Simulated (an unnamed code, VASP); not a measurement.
# BaZn2As2: VASP beside the unnamed code

One calculation is typed for both programs; each brings its own data sets and cutoff. How far apart do they land?

Program: the unnamed code. Level of theory: plane waves, with VASP 6.6.1 beside it; band structure at LDA. Results are calculated unless marked as measured.

**1. Set-up**

It takes space group I4/mmm (No. 139, tetragonal). The conventional cell has a = 4.108 Å, b = 4.108 Å, c = 13.622 Å, α = 90.00°, β = 90.00°, γ = 90.00°. Ba has 8 As at 3.46 Å nearest. Nearest to Zn lie 4 As at 2.55 Å. Nearest to As lie 4 Zn at 2.55 Å and 4 Ba at 3.46 Å. Farther neighbours are not listed.

As a file:

```
Ba Zn As
1.0
    -2.05379    2.05379    6.81097
     2.05379   -2.05379    6.81097
     2.05379    2.05379   -6.81097
Ba Zn As
1 2 2
Direct
  0.00000 0.00000 0.00000
  0.75000 0.25000 0.50000
  0.25000 0.75000 0.50000
  0.63861 0.63861 0.00000
  0.36139 0.36139 0.00000
```

**2. VASP: band structure, LDA**

A single point gives forces, pressure and levels at one fixed geometry, so differences don't come from the geometry; what else differs is listed under the comparison.

Lines of VASP's logs that name or quote its potential files are left out.

Contents of INCAR:

```
SYSTEM = BaZn2As2
PREC = Accurate
ENCUT = 350
EDIFF = 1E-08
NELM = 100
ISMEAR = 0
SIGMA = 0.01
LREAL = .FALSE.
ALGO = Normal
GGA = CA
NBANDS = 28
LORBIT = 11
LWAVE = .TRUE.
LCHARG = .FALSE.
KPAR = 8
```

Contents of POSCAR:

```
BaZn2As2
1.0
   -2.0537858606      2.0537858606      6.8109733398
    2.0537858606     -2.0537858606      6.8109733398
    2.0537858606      2.0537858606     -6.8109733398
Ba Zn As
1 2 2
Direct
    0.0000000000      0.0000000000      0.0000000000
    0.7500000000      0.2500000000      0.5000000000
    0.2500000000      0.7500000000      0.5000000000
    0.6386108800      0.6386108800      0.0000000000
    0.3613891200      0.3613891200      0.0000000000
```

Contents of KPOINTS:

```
Automatic mesh
0
Gamma
4 4 4
0 0 0
```

Contents of KPOINTS_OPT:

```
Line mode
12
Line-mode
Reciprocal
  0.00000000   0.00000000   0.00000000 GAMMA
  0.00000000   0.00000000   0.50000000 X

  0.00000000   0.00000000   0.50000000 X
 -0.04546341   0.04546341   0.50000000 Y

 -0.04546341   0.04546341   0.50000000 Y
 -0.27273170   0.27273170   0.27273170 S

 -0.27273170   0.27273170   0.27273170 S
  0.00000000   0.00000000   0.00000000 GAMMA

  0.00000000   0.00000000   0.00000000 GAMMA
  0.50000000   0.50000000  -0.50000000 Z

  0.50000000   0.50000000  -0.50000000 Z
  0.27273170   0.72726830  -0.27273170 S1

  0.27273170   0.72726830  -0.27273170 S1
  0.00000000   0.50000000   0.00000000 N

  0.00000000   0.50000000   0.00000000 N
  0.25000000   0.25000000   0.25000000 P

  0.25000000   0.25000000   0.25000000 P
  0.50000000   0.50000000  -0.04546341 Y1

  0.50000000   0.50000000  -0.04546341 Y1
  0.50000000   0.50000000  -0.50000000 Z

  0.00000000   0.00000000   0.50000000 X
  0.25000000   0.25000000   0.25000000 P
```

Potentials, in the order of the species: Ba_sv_GW, Zn_GW and As_GW (LDA family, release 64).

Command:

```
> mpirun -np 8 vasp_std
```

Numbers of over 12 decimals in the logs are rounded to 6 here.

Log:

```text
[banner, memory and clock lines left out]
running    8 mpi-ranks, on    1 nodes
 distrk:  each k-point on    1 cores,    8 groups
 distr:  one band on    1 cores,    1 groups

 POSCAR found type information on POSCAR BaZnAs
 POSCAR found :  3 types and       5 ions
|                                                                             |
|           W    W    AA    RRRRR   N    N  II  N    N   GGGG   !!!           |
|           W    W   A  A   R    R  NN   N  II  NN   N  G    G  !!!           |
|           W    W  A    A  R    R  N N  N  II  N N  N  G       !!!           |
|           W WW W  AAAAAA  RRRRR   N  N N  II  N  N N  G  GGG   !            |
|           WW  WW  A    A  R   R   N   NN  II  N   NN  G    G                |
|           W    W  A    A  R    R  N    N  II  N    N   GGGG   !!!           |
|                                                                             |
|     For optimal performance we recommend to set                             |
|       NCORE = 2 up to number-of-cores-per-socket                            |
|     NCORE specifies how many cores store one orbital (NPAR=cpu/NCORE).      |
|     This setting can greatly improve the performance of VASP for DFT.       |
|     The default, NCORE=1 might be grossly inefficient on modern             |
|     multi-core architectures or massively parallel machines. Do your        |
|     Unfortunately you need to use the default for GW and RPA                |
|     calculations (for HF NCORE is supported but not extensively tested      |
|     yet).                                                                   |
|                                                                             |

 LDA part: xc-table for (Slater(with rela. corr.)+CA(PZ))
 , standard interpolation
 POSCAR, INCAR and KPOINTS ok, starting setup
 FFT: planning ... GRIDC
 FFT: planning ... GRID_SOFT
 FFT: planning ... GRID
 WAVECAR not read
 entering main loop
       N       E                     dE             d eps       ncg     rms          rms(c)
DAV:   1     0.401025073059E+03    0.40103E+03   -0.13678E+04   728   0.171E+03
DAV:   2     0.493463950544E+02   -0.35168E+03   -0.34213E+03   812   0.418E+02
DAV:   3    -0.201351890921E+02   -0.69482E+02   -0.68149E+02  1184   0.225E+02
DAV:   4    -0.245165855620E+02   -0.43814E+01   -0.43534E+01  1168   0.517E+01
DAV:   5    -0.246647783355E+02   -0.14819E+00   -0.14800E+00  1192   0.988E+00    0.203E+01
DAV:   6    -0.230317638197E+02    0.16330E+01   -0.49869E+00  1144   0.713E+01    0.131E+01
DAV:   7    -0.229431468071E+02    0.88617E-01   -0.37860E+00  1232   0.298E+01    0.107E+01
DAV:   8    -0.229316121887E+02    0.11535E-01   -0.28838E-01  1168   0.855E+00    0.890E+00
DAV:   9    -0.229100036766E+02    0.21609E-01   -0.21127E-02  1248   0.179E+00    0.358E+00
DAV:  10    -0.228532823750E+02    0.56721E-01   -0.20609E-01  1048   0.622E+00    0.121E+00
DAV:  11    -0.228544706365E+02   -0.11883E-02   -0.14234E-02  1104   0.769E-01    0.267E-01
DAV:  12    -0.228544628971E+02    0.77394E-05   -0.64563E-04  1416   0.267E-01    0.365E-01
DAV:  13    -0.228544502888E+02    0.12608E-04   -0.59754E-05  1104   0.486E-02    0.326E-02
DAV:  14    -0.228544524850E+02   -0.21962E-05   -0.30548E-05  1200   0.104E-01    0.395E-02
DAV:  15    -0.228544485100E+02    0.39750E-05   -0.91869E-06  1232   0.390E-02    0.197E-02
DAV:  16    -0.228544485700E+02   -0.59994E-07   -0.16887E-06  1176   0.217E-02    0.200E-02
DAV:  17    -0.228544485533E+02    0.16719E-07   -0.19395E-07  1152   0.961E-03    0.161E-02
DAV:  18    -0.228544485320E+02    0.21270E-07   -0.94563E-08   800   0.155E-03    0.123E-02
DAV:  19    -0.228544485274E+02    0.45929E-08   -0.94223E-09   552   0.115E-03
   1 F= -.22854449E+02 E0= -.22854303E+02  d E =-.291382E-03
 Start KPOINTS_OPT (optional k-point list driver)
k-point batch [1-13\132]
       N       E                     dE             ncg
DAV:   1     0.373870105314E+04   -0.58783E+04      728
DAV:   2    -0.721859805897E+03   -0.44606E+04      780
DAV:   3    -0.160338078750E+04   -0.88152E+03     1160
DAV:   4    -0.166102149182E+04   -0.57641E+02     1144
DAV:   5    -0.166321595584E+04   -0.21945E+01     1232
DAV:   6    -0.166330308278E+04   -0.87127E-01     1232
DAV:   7    -0.166330732370E+04   -0.42409E-02     1168
DAV:   8    -0.166330765708E+04   -0.33338E-03     1240
DAV:   9    -0.166330767672E+04   -0.19636E-04     1184
DAV:  10    -0.166330767830E+04   -0.15840E-05     1080
DAV:  11    -0.166330767843E+04   -0.13338E-06     1000
DAV:  12    -0.166330767844E+04   -0.83396E-08      656
[...]
k-point batch [131-132\132]
       N       E                     dE             ncg
DAV:   1     0.134436171594E+05   -0.19933E+04      112
DAV:   2     0.127600029909E+05   -0.68361E+03      120
DAV:   3     0.126293935526E+05   -0.13061E+03      184
DAV:   4     0.126228032007E+05   -0.65904E+01      168
DAV:   5     0.126225536541E+05   -0.24955E+00      192
DAV:   6     0.126225442893E+05   -0.93648E-02      184
DAV:   7     0.126225439028E+05   -0.38648E-03      192
DAV:   8     0.126225438742E+05   -0.28574E-04      176
DAV:   9     0.126225438718E+05   -0.24375E-05      192
DAV:  10     0.126225438716E+05   -0.22299E-06      160
DAV:  11     0.126225438716E+05   -0.20395E-07      168
DAV:  12     0.126225438716E+05   -0.20882E-08       88
 writing wavefunctions
```

Parts of OUTCAR (step 2):

```text
ion  position               nearest neighbor table
   1  0.000  0.000  0.000-
   2  0.750  0.250  0.500-   5 2.55   4 2.55   5 2.55   4 2.55   3 2.90   3 2.90   3 2.90   3 2.90

  LATTYP: Found a body centered tetragonal cell.
 ALAT       =     4.1075717212
 C/A-ratio  =     3.3163016021

 Subroutine GETGRP returns: Found 16 space group operations
 (whereof 16 operations were pure point group operations)

The static configuration has the point symmetry D_4h.

 Found     13 irreducible k-points:

   k-points           NKPTS =     13   k-points in BZ     NKDIM =     13   number of bands    NBANDS=     28

   dimension x,y,z NGX =    48 NGY =   48 NGZ =   48
   dimension x,y,z NGXF=    96 NGYF=   96 NGZF=   96

   ENCUT  =  350.0 eV  25.72 Ry    5.07 a.u.  11.29 11.29 11.29*2*pi/ulx,y,z

   NELECT =      44.0000    total number of electrons

 k-points in reciprocal lattice and weights: Automatic mesh
   0.00000000  0.00000000  0.00000000       0.016
   0.25000000  0.00000000 -0.00000000       0.125
   0.50000000  0.00000000 -0.00000000       0.062
   0.25000000  0.25000000 -0.00000000       0.125
   0.50000000  0.25000000 -0.00000000       0.250
  -0.25000000  0.25000000  0.00000000       0.062
   0.50000000  0.50000000 -0.00000000       0.031
   0.25000000  0.25000000  0.25000000       0.031
  -0.25000000  0.25000000  0.25000000       0.062
   0.50000000  0.50000000  0.25000000       0.062
  -0.25000000  0.50000000  0.25000000       0.125
  -0.25000000 -0.25000000  0.25000000       0.031
   0.50000000  0.50000000  0.50000000       0.016

 average (electrostatic) potential at core
       1 -72.7196       2 -64.5730       3 -64.5730       4 -52.0702       5 -52.0702

 E-fermi :   5.2466

 k-point     1 :       0.0000    0.0000    0.0000
  band No.  band energies     occupation
    ...
     17       0.2623      2.00000
     18       2.8949      2.00000
     19       2.8949      2.00000
     20       5.2422      1.46320
     21       5.2422      1.46320
     22       5.4683      0.00000
     23       5.6094      0.00000
     24       5.9308      0.00000
     25       6.4995      0.00000
     26       7.4463      0.00000
    ...

 k-point     2 :       0.2500    0.0000   -0.0000
  band No.  band energies     occupation
    ...
     18       1.1340      2.00000
     19       3.1864      2.00000
     20       3.4394      2.00000
     21       4.7639      2.00000
     22       4.8645      2.00000
     23       6.5596      0.00000
     24       6.9035      0.00000
     25       7.6422      0.00000
     26       8.6041      0.00000
     27       9.2376      0.00000
    ...

 k-point     3 :       0.5000    0.0000   -0.0000
  band No.  band energies     occupation
    ...
     18       0.2556      2.00000
     19       3.5888      2.00000
     20       3.6852      2.00000
     21       4.1190      2.00000
     22       4.6110      2.00000
     23       6.2017      0.00000
     24       7.0437      0.00000
     25       7.6185      0.00000
     26       8.1095      0.00000
     27       9.0885      0.00000
    ...

  Total       -2.3656466     -2.3656466     -3.1102417      0.0000000      0.0000000     -0.0000000
  in kB      -32.9823015    -32.9823015    -43.3635905      0.0000000      0.0000000     -0.0000000
  external PRESSURE =     -36.4427311 kB  Pullay stress =       0.0000000 kB

  energy-cutoff  :      350.00
  volume of cell :      114.92
      direct lattice vectors                 reciprocal lattice vectors
    -2.053785861  2.053785861  6.810973340     0.000000000  0.243452840  0.073410947
     2.053785861 -2.053785861  6.810973340     0.243452840  0.000000000  0.073410947
     2.053785861  2.053785861 -6.810973340     0.243452840  0.243452840  0.000000000

 POSITION                                       TOTAL-FORCE (eV/Angst)
 -----------------------------------------------------------------------------------
      0.00000      0.00000      0.00000         0.000000      0.000000      0.000000
     -0.00000      2.05379      3.40549         0.000000      0.000000      0.000000
      2.05379     -0.00000      3.40549         0.000000      0.000000      0.000000
      0.00000      0.00000      8.69912        -0.000000     -0.000000     -0.081123
      0.00000      0.00000      4.92282         0.000000      0.000000      0.081123
 -----------------------------------------------------------------------------------
    total drift:                                0.000000      0.000000      0.000000

  FREE ENERGIE OF THE ION-ELECTRON SYSTEM (eV)
  ---------------------------------------------------
  free  energy   TOTEN  =       -22.8544485274 eV

  energy  without entropy=      -22.8541571454  energy(sigma->0) =      -22.85430284

 total charge
# of ion       s       p       d       f       tot
--------------------------------------------------
    1        2.549   5.635   0.296   0.035   8.514
    2        0.532   0.455   9.741   0.000  10.727
    3        0.532   0.455   9.741   0.000  10.727
    4        1.210   1.555   0.022   0.000   2.788
    5        1.210   1.555   0.022   0.000   2.788
--------------------------------------------------
tot          6.033   9.654  19.822   0.035  35.544

[... 3 further parts left out ...]
```

The run ends at a pressure of -3.64 GPa, with forces up to 0.081 eV/Å.

(Continued in part 2 of 2.)

[Lines on the potential files, build, host, timing and source positions are cut from VASP's logs without a mark.]

[Logs are printed without paths, hosts, clocks, repeated set-up lines and the standing remarks that a program may print on its own settings, such as how far it seeks lower states.]

[Hosts, paths, dates, database ids (printed as entryN), source tags and the programs' standing remarks are cut or masked in the printed files.]
